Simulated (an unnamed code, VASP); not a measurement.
## In32O49 (start site: O_i (6-fold void)): VASP beside the unnamed code

Wanted: the spread between two codes on one cell, functional and k mesh. The cell is taken from a series of runs on this material, whose earlier steps may have relaxed, scaled, displaced or heated it; both programs get it as it stands.

Program: the unnamed code. Level of theory: plane waves, with VASP 6.6.1 beside it; r2SCAN. Results are calculated unless marked as measured.

### 1. The starting structure

The cell holds 81 atoms: 32 In and 49 O. Its edges and angles: a = 11.607 Å, b = 11.607 Å, c = 11.607 Å, α = 56.7°, β = 56.7°, γ = 56.7°. It derives from In2O3 (In2O3 (R-3c)). Nearest the centre at fractional (0.267, 0.221, 0.262): O81 at 1.38 Å, In3 at 2.08 Å, In1 at 2.19 Å, O35 at 2.20 Å, O38 at 2.35 Å, O34 at 2.39 Å, O33 at 2.50 Å, O37 at 2.57 Å.

Coordinates:

```
In O
1.0
     5.50870    3.18045    9.70899
    -5.50870    3.18045    9.70899
     0.00000   -6.36089    9.70899
In O
32 49
Direct
  0.31041 0.33659 0.32463
  0.42691 0.43175 0.42949
  0.17968 0.17802 0.17979
  0.07217 0.07346 0.07064
  0.31866 0.32260 0.82006
  0.42530 0.42766 0.93132
  0.17509 0.17960 0.67950
  0.06769 0.07332 0.57202
  0.31762 0.82117 0.32030
  0.42258 0.91641 0.43666
  0.17370 0.68579 0.17525
  0.06909 0.57397 0.07092
  0.31973 0.82188 0.82101
  0.42783 0.93034 0.92520
  0.17541 0.67935 0.67951
  0.06771 0.57355 0.57179
  0.82199 0.32255 0.31937
  0.92606 0.43106 0.42754
  0.68381 0.18176 0.17549
  0.57172 0.07119 0.06347
  0.81908 0.32267 0.82110
  0.92677 0.43026 0.92779
  0.67655 0.17939 0.67504
  0.56736 0.07487 0.56747
  0.81584 0.82526 0.32184
  0.92712 0.93025 0.42854
  0.67614 0.67992 0.17857
  0.56863 0.57301 0.07103
  0.81940 0.82263 0.82042
  0.92616 0.93013 0.92809
  0.67630 0.67886 0.67812
  0.57185 0.56714 0.57350
  0.02410 0.37552 0.22619
  0.37333 0.22761 0.01548
  0.22041 0.01674 0.38029
  0.50749 0.08770 0.33268
  0.26871 0.48521 0.12255
  0.12068 0.27670 0.47875
  0.02043 0.37722 0.72628
  0.36683 0.23619 0.52673
  0.22495 0.02451 0.87420
  0.47475 0.12667 0.76982
  0.27013 0.47927 0.62512
  0.12233 0.27521 0.97670
  0.01989 0.87938 0.22461
  0.37325 0.72947 0.02189
  0.22353 0.53321 0.37197
  0.47527 0.62648 0.27190
  0.27383 0.97766 0.12291
  0.12201 0.77364 0.47712
  0.02094 0.87568 0.72675
  0.37518 0.71976 0.52363
  0.22414 0.52502 0.87513
  0.47414 0.62426 0.77470
  0.26847 0.97623 0.62639
  0.12167 0.77722 0.97515
  0.51986 0.37584 0.22648
  0.87671 0.22815 0.02035
  0.73182 0.02522 0.37389
  0.97731 0.12620 0.27245
  0.77092 0.47760 0.12448
  0.62428 0.27521 0.47334
  0.52257 0.37348 0.72730
  0.87294 0.22839 0.52223
  0.72679 0.02474 0.87054
  0.97363 0.12643 0.77356
  0.77196 0.47560 0.62565
  0.62327 0.27276 0.97904
  0.52071 0.87709 0.22733
  0.87202 0.72829 0.02347
  0.72525 0.52345 0.37396
  0.97251 0.62861 0.27304
  0.76828 0.98016 0.12380
  0.62462 0.76763 0.47851
  0.52106 0.87734 0.72309
  0.87207 0.72782 0.52304
  0.72373 0.52453 0.87521
  0.97387 0.62644 0.77334
  0.77049 0.97767 0.62486
  0.62273 0.77529 0.97628
  0.41443 0.16485 0.24039
```

### 2. VASP: single point, r2SCAN

With cell and atoms fixed, the geometry can't cause a difference; cores, projectors, grids and the points listed under the comparison can.

Lines of VASP's logs that name or quote its potential files are left out.

INCAR reads:

```
SYSTEM = In32O49
PREC = Accurate
ENCUT = 580
EDIFF = 1E-06
NELM = 120
ISMEAR = -1
SIGMA = 0.01
LREAL = Auto
ALGO = Normal
METAGGA = R2SCAN
LASPH = .TRUE.
NBANDS = 411
LORBIT = 11
LWAVE = .FALSE.
LCHARG = .FALSE.
ISIF = 2
ISYM = 0
GGA_COMPAT = .FALSE.
EFERMI = MIDGAP
LMIXTAU = .TRUE.
```

POSCAR reads:

```
In32O49
1.0
    5.5086956413      3.1804469446      9.7089924256
   -5.5086956413      3.1804469446      9.7089924256
    0.0000000000     -6.3608937895      9.7089924583
In O
32 49
Direct
    0.3104127962      0.3365861707      0.3246255697
    0.4269117899      0.4317527701      0.4294881112
    0.1796818395      0.1780215236      0.1797932503
    0.0721734273      0.0734628944      0.0706369692
    0.3186617790      0.3225969804      0.8200556166
    0.4252996511      0.4276604570      0.9313222719
    0.1750876089      0.1796033281      0.6794991768
    0.0676940865      0.0733222031      0.5720194145
    0.3176209066      0.8211655525      0.3203003347
    0.4225842762      0.9164122517      0.4366612759
    0.1737045193      0.6857914235      0.1752466094
    0.0690877294      0.5739737290      0.0709217751
    0.3197265917      0.8218751862      0.8210130398
    0.4278296532      0.9303432244      0.9252045915
    0.1754095387      0.6793478906      0.6795097226
    0.0677087677      0.5735505332      0.5717928884
    0.8219860135      0.3225451586      0.3193734616
    0.9260634624      0.4310598821      0.4275377756
    0.6838149864      0.1817570632      0.1754930586
    0.5717219143      0.0711896867      0.0634717643
    0.8190756631      0.3226731094      0.8211040802
    0.9267748810      0.4302572182      0.9277938129
    0.6765533126      0.1793945524      0.6750433656
    0.5673578283      0.0748723520      0.5674732676
    0.8158381749      0.8252597772      0.3218370094
    0.9271219426      0.9302483261      0.4285429351
    0.6761423395      0.6799211560      0.1785675952
    0.5686310072      0.5730146420      0.0710293622
    0.8193973029      0.8226278854      0.8204248193
    0.9261550709      0.9301347218      0.9280932258
    0.6762979374      0.6788636084      0.6781247367
    0.5718524365      0.5671368315      0.5735035305
    0.0241000478      0.3755224401      0.2261854744
    0.3733315186      0.2276130797      0.0154759048
    0.2204107991      0.0167369270      0.3802851967
    0.5074872704      0.0876952337      0.3326766959
    0.2687081639      0.4852104567      0.1225541764
    0.1206824652      0.2767028445      0.4787509481
    0.0204328572      0.3772188905      0.7262756441
    0.3668346648      0.2361882483      0.5267259663
    0.2249533298      0.0245126389      0.8741963775
    0.4747468527      0.1266725355      0.7698192407
    0.2701262875      0.4792673276      0.6251177326
    0.1223273305      0.2752131263      0.9767044229
    0.0198935201      0.8793846832      0.2246088719
    0.3732453621      0.7294662157      0.0218883112
    0.2235348373      0.5332056007      0.3719726286
    0.4752719633      0.6264815144      0.2719008276
    0.2738309913      0.9776562635      0.1229101718
    0.1220118965      0.7736392107      0.4771230421
    0.0209384777      0.8756792371      0.7267524344
    0.3751753836      0.7197579380      0.5236286049
    0.2241357679      0.5250215032      0.8751300481
    0.4741372143      0.6242645685      0.7746956509
    0.2684720275      0.9762256902      0.6263876505
    0.1216656518      0.7772184343      0.9751471169
    0.5198624857      0.3758410989      0.2264839269
    0.8767083387      0.2281455999      0.0203477451
    0.7318187095      0.0252186664      0.3738854844
    0.9773144122      0.1262010873      0.2724475056
    0.7709163552      0.4776020659      0.1244776094
    0.6242834865      0.2752123123      0.4733362654
    0.5225675659      0.3734817899      0.7273048742
    0.8729430689      0.2283880517      0.5222322310
    0.7267870777      0.0247449754      0.8705362670
    0.9736347368      0.1264319525      0.7735565353
    0.7719605077      0.4756031790      0.6256486711
    0.6232712240      0.2727556360      0.9790385745
    0.5207102379      0.8770876197      0.2273299793
    0.8720167587      0.7282886702      0.0234704701
    0.7252508328      0.5234466288      0.3739601649
    0.9725120342      0.6286143654      0.2730415996
    0.7682754332      0.9801644997      0.1237986917
    0.6246200010      0.7676326214      0.4785094986
    0.5210644220      0.8773363533      0.7230935140
    0.8720742190      0.7278160600      0.5230384484
    0.7237276945      0.5245276247      0.8752087105
    0.9738734463      0.6264374621      0.7733399337
    0.7704873770      0.9776657390      0.6248633761
    0.6227254279      0.7752913905      0.9762762329
    0.4144332473      0.1648534805      0.2403906295
```

KPOINTS reads:

```
Points of the shifted mesh
8
Reciprocal
 0.2500000000  0.2500000000  0.2500000000 1
 0.2500000000  0.2500000000  0.7500000000 1
 0.2500000000  0.7500000000  0.2500000000 1
 0.2500000000  0.7500000000  0.7500000000 1
 0.7500000000  0.2500000000  0.2500000000 1
 0.7500000000  0.2500000000  0.7500000000 1
 0.7500000000  0.7500000000  0.2500000000 1
 0.7500000000  0.7500000000  0.7500000000 1
```

Potentials, in the order of the species: In_d and O (PBE family, release 64).

On the command line:

```
export OMP_NUM_THREADS=3
mpirun -np 1 vasp_std
```

Numbers of over 12 decimals in the logs are rounded to 6 here.

The program printed:

```text
[banner, memory and clock lines left out]
running    1 mpi-ranks, on    1 nodes
[...]
Offloading initialized ...    1 GPUs detected
[...]
|                                                                             |
|               ----> ADVICE to this user running VASP <----                  |
|                                                                             |
|     You enforced a specific xc type in the INCAR file but a different       |
|     [... a line on the potential file left out ...]
|     I HOPE YOU KNOW WHAT YOU ARE DOING!                                     |
|                                                                             |

 LDA part: xc-table for (None), standard interpolation
 POSCAR, INCAR and KPOINTS ok, starting setup
[...]
entering main loop
       N       E                     dE             d eps       ncg     rms          rms(c)
DAV:   1     0.140076784330E+05    0.14008E+05   -0.31031E+05  6576   0.274E+03
DAV:   2     0.297911293439E+04   -0.11029E+05   -0.10685E+05  6576   0.849E+02
DAV:   3    -0.698299476897E+03   -0.36774E+04   -0.34812E+04  6584   0.388E+02
DAV:   4    -0.138086540442E+04   -0.68257E+03   -0.66535E+03  8906   0.161E+02
[...]
DAV:  17    -0.115997646142E+04    0.98434E-05   -0.10181E-05  8136   0.167E-02    0.183E-02
DAV:  18    -0.115997645965E+04    0.17754E-05   -0.26222E-06  4272   0.532E-03    0.717E-03
DAV:  19    -0.115997645972E+04   -0.76325E-07   -0.74487E-07  3744   0.558E-03
   1 F= -.11599765E+04 E0= -.11599765E+04  d E =0.000000E+00
```

Parts of OUTCAR (step 2):

```text
  FREE ENERGIE OF THE ION-ELECTRON SYSTEM (eV)
  ---------------------------------------------------
  free  energy   TOTEN  =     -1159.9764597241 eV

  energy  without entropy=    -1159.9764597241  energy(sigma->0) =    -1159.97645972
```

The gap is read on the k-mesh alone, so it is an upper bound where the band edges lie off the mesh.

### 3. The unnamed code: single point, r2SCAN

The unnamed code runs on its PAW soft_1 files.

The same cell, functional, mesh and smearing now go to the unnamed code.

input.yaml reads:

```yaml
crystal:
  checkpoint: "../q0.relax_smeared.run"
  host: checkpoint
basis:
  ecutwfc: 500
  xc_grid: 2
hamiltonian:
  xc: r2scan
  pseudopotentials: { kind: paw, paw: { folder: soft_1 } }
kpoints:
  mp_grid: { grid: [2, 2, 2], shift: [0.5, 0.5, 0.5] }
scf:
  occupations: { method: fermi_dirac, width: 0.01 }
  max_iter: 80
output:
  forces: true
  eigenvalues: true
  charged_corrections:
    epsilon: [5.22, 5.22, 4.98]
    static_epsilon: [12.14, 12.14, 15.15]
    defect_position: [0.266581, 0.22134, 0.262079]
  eigenstates: { localisation: true }
  populations: true
  band_densities: [{ bands: [v1, v1] }, { bands: [c1, c1] }]
  write_density: true
  write_potential: true
  volumetric_format: npy
checkpoint:
  read: "../q0.relax_smeared.run"
  write: "../q0.point.run"
  compress: false
  write_wavefunctions: false
  write_every: 100000
```

On the command line:

```
dft run input.yaml --threads 32 --pin off --max-ram 56524MiB --backend cuda --events-out ev --progress --plain --runs-dir out --max-vram 78GiB
```

The program printed:

```text
crystal.checkpoint: the structure is that of <dir>, a `relax` run, at its step 13: its result, under r2scan at a charge of 0 e; 81 atoms read, 0 with a starting moment; crystal.structure_sha256 for this input is
Engine: dft, aarch64-unknown-linux-gnu
Pseudopotentials: kind: paw
Pseudopotential: In, paw, valence charge 13, recommended cutoff 500 eV (meta_gga), soft_1/In.paw
Pseudopotential: O, paw, valence charge 6, recommended cutoff 500 eV (meta_gga), soft_1/O.paw
Functional definition: r2SCAN
  parameter k0 = 0.174
  parameter k1 = 0.065
  parameter a1 = 4.9479
  exchange = r2scan_x(k0 = k0, k1 = k1, a1 = a1)
  correlation = r2scan_c
[...]
Crystal: 81 atoms, lattice volume = 1020.616 Å³
Basis set: ecut = 500 eV, 25859 PW (Γ), exchange–correlation on 180×180×180 points (8 copies of the dense FFT grid, shifted against one another)
Bands: 436, of which v1, the nominal top of the filled ones, is band 355 counted from 1 (354 counted from 0)
Symmetry: 1 space group operations
Space group: P1 (ITA 1), of the structure as read, at distance tolerance 1.0e-4 Å
k-points: 4 of 8 (time reversal used)
Non-local potential: In, projectors of the file, l = 0: 2, l = 1: 2, l = 2: 2, l = 3: 1
Non-local potential: O, projectors of the file, l = 0: 2, l = 1: 2, l = 2: 1
PAW form: soft (Blöchl's): semilocal exchange-correlation on the pseudo side does not see the compensation charge
PAW frozen core: In, regenerated for the run's functional (the file was generated under x = pbe(κ = 0.804, μ = 0.219515), c = pbe(β = 0.066725))
PAW frozen core: O, regenerated for the run's functional (the file was generated under x = pbe(κ = 0.804, μ = 0.219515), c = pbe(β = 0.066725))
PAW one-centre angular grid: In, 590 points (default); XC on 160 Gauss nodes
PAW one-centre angular grid: O, 302 points (default); XC on 160 Gauss nodes
Initial density: read from a saved state, or passed on in memory by an earlier SCF of this step, an earlier step, the calling program or the single point that the run made first
Initial wavefunctions: pseudopotential atomic-orbital guess — the wavefunctions supplied were not used: k-point sampling differs
[...]
Functional: x = r2scan, c = r2scan; τ floored in thin density (d = 2e-4 eV/Å³)
iter 1 solved again at ethr=6.75e-7 eV; its pass at ethr=3.10e-3 eV (dr2=4.80e-3 eV) is discarded
SCF iter   1: F=—  HF=-207457.668488 eV  |F-HF|=—  |Δ(HF+E_count)|=         —  Δρ=8.00e-4  dr2=4.24e-3  dr2_τ=2.49e-4  ethr=6.75e-7  ⟨swp⟩=5.0  Hψ=11948  notcnv=0
preconditioner: auto → Resta (q_TF=auto, 2.568 Å⁻¹)  ε∞=4.2  [insulator: Δε(μ)=1.847 eV  Ē_g=17.293 eV  σ=0.010 eV  W_gap=1.00  n_scr=294 (ndim 8)  ℏωp=31.0 eV  f_vac=0.021  D(μ)=0.00/eV (n_scr^D=0)  ε∞_Penn≈4.2]
SCF iter   2: F=—  HF=-207457.668599 eV  |F-HF|=—  |Δ(HF+E_count)|=   1.11e-4  Δρ=3.66e-4  dr2=4.51e-4  dr2_τ=9.37e-5  ethr=5.97e-7  ⟨swp⟩=2.0  Hψ=2472  notcnv=0
SCF iter   3: F=—  HF=-207457.666618 eV  |F-HF|=—  |Δ(HF+E_count)|=   1.98e-3  Δρ=1.54e-4  dr2=1.07e-4  dr2_τ=6.82e-6  ethr=6.35e-8  ⟨swp⟩=1.0  Hψ=1744  notcnv=0
SCF iter   4: F=—  HF=-207457.669748 eV  |F-HF|=—  |Δ(HF+E_count)|=   3.13e-3  Δρ=2.07e-5  dr2=3.26e-6  dr2_τ=3.47e-7  ethr=1.50e-8  ⟨swp⟩=2.2  Hψ=3165  notcnv=0
SCF iter   5: F=—  HF=-207457.669748 eV  |F-HF|=—  |Δ(HF+E_count)|=   8.05e-7  Δρ=1.31e-5  dr2=1.43e-6  dr2_τ=1.62e-7  ethr=4.60e-10  ⟨swp⟩=2.0  Hψ=3151  notcnv=0
SCF iter   6: F=-207457.669748 eV  HF=-207457.669748 eV  |F-HF|=2.09e-8  |Δ(HF+E_count)|=   1.10e-7  Δρ=2.54e-6  dr2=5.33e-8  dr2_τ=5.16e-9  ethr=1.41e-11  ⟨swp⟩=6.0  Hψ=10647  notcnv=0
SCF 1 converged in 6 iterations: F = -207457.669748 eV  dr2 = 5.33e-8
  greatest PAW one-centre occupation: 0.990 electrons in one spin orbital (limit 2), on the In atom at site 0 (counted from 0), in its partial waves of l = 2
SCF converged after 6 iterations
Free energy (F): -207457.669748 eV
Harris-Foulkes:  -207457.669748 eV  (|F-HF|=2.09e-8)
Internal energy: -207457.669748 eV  (E = F + TS)
E sigma→0 (E₀):  -207457.669748 eV
Fermi energy:    9.940511 eV
--- Per-component energies (eV) ---
  E_band       = -166.071815
  E_kinetic    = 15381.589817
  E_local      = -45200.325314  (includes V_loc(G=0)·N_el)
[...]
--- Löwdin populations: 81 sites ---
  site symbol       q [e]
     0     In     11.7169
     1     In     11.7395
     2     In     11.7357
     3     In     11.7403
     4      O      6.7840
     5      O      6.7790
     6      O      6.7803
     7      O      6.4346
     8      O      6.7893
     9      O      6.7872
    10     In     11.7399
    11     In     11.7382
    12     In     11.7396
    13     In     11.7395
    14      O      6.7864
    15      O      6.7802
    16      O      6.7861
    17      O      6.7852
    18      O      6.7839
    19      O      6.7870
    20     In     11.7394
    21     In     11.7167
    22     In     11.7415
    23     In     11.7418
[...]
73     In     11.7416
    74      O      6.7839
    75      O      6.7873
    76      O      6.7852
    77      O      6.7857
    78      O      6.7870
    79      O      6.7864
    80      O      6.4346
  spilling = 0.003695 (of n_electrons = 710.000000)
--- Band densities, each state counted as filled ---
  window                                       electrons  max residual (eV)  cut levels
  bands: [v1, v1]                               2.000000             2.0e-9           0
  bands: [c1, c1]                               2.000000             4.7e-5           0
```

Elapsed: 4.3 s, on 1 × NVIDIA GB200 (shared by up to 2 runs) with 32 threads of Arm Neoverse V2, shared host; peak memory 2.5 GiB.

In the SCF lines HF is the Harris–Foulkes energy and dr2 the Hartree energy of the density residual, in eV; the loop may stop once dr2 is under the threshold and the program's other checks hold. Hψ counts applications of the Hamiltonian.

### 4. Side by side

Known differences besides the potentials themselves: VASP keeps PBE cores, the unnamed code makes them for the functional; the cutoff is 500 eV in the unnamed code and 580 eV in VASP (PREC = Accurate, projectors in real space). Total energies have different zeros and are not compared.

Both answers:

```
              quantity  unnamed  VASP  difference
gap on the k mesh (eV)   1.837  1.853      -0.016
```

Forces on 8 of the 81 atoms, those with the largest forces and the largest differences (eV/Å; atoms numbered as in POSCAR):

```
atom        unnamed x, y, z            VASP x, y, z
 In1   0.026, 0.002, -0.010    0.014, 0.002, -0.019
 In4   0.001, 0.000, -0.004    0.003, 0.000, -0.027
In20  -0.013, -0.011, 0.011  -0.001, -0.012, -0.015
In24   0.000, 0.004, -0.005    0.004, 0.006, -0.027
In26   0.001, -0.001, 0.002     0.011, 0.003, 0.028
 O36   -0.011, 0.002, 0.020    0.153, -0.098, 0.222
 O37  -0.025, -0.006, 0.004   -0.016, -0.001, 0.004
 O81   0.012, 0.002, -0.022   -0.160, 0.095, -0.226
```

The forces differ by 27 meV/Å r.m.s., where the r.m.s. force is 0.010 eV/Å in the unnamed code and 0.028 eV/Å in VASP: the atoms lie near their places of rest in the unnamed code, so a percentage would say little (all taken over all components). A gap on the mesh is an upper bound, since the band edges may lie between its points.

### 5. Results

| Property | Result |
| --- | --- |
| r.m.s. force difference (single point, r2SCAN) | 27 meV/Å |

What this shows: The r.m.s. force difference is 27 meV/Å (single point, r2SCAN), beyond the 12 meV/Å picked in this series as the mark of a large difference. What causes the difference of the single point, r2SCAN pair stays open here. How closely two codes agree says nothing of how well the functional describes the real material.

[Lines on the potential files, build, host, timing and source positions are cut from VASP's logs without a mark.]

[Logs are printed without paths, hosts, clocks, repeated set-up lines and the standing remarks that a program may print on its own settings, such as how far it seeks lower states.]

[Hosts, paths, dates, database ids (printed as entryN), source tags and the programs' standing remarks are cut or masked in the printed files.]

[VASP runs that did not converge can be left out without a line of their own.]
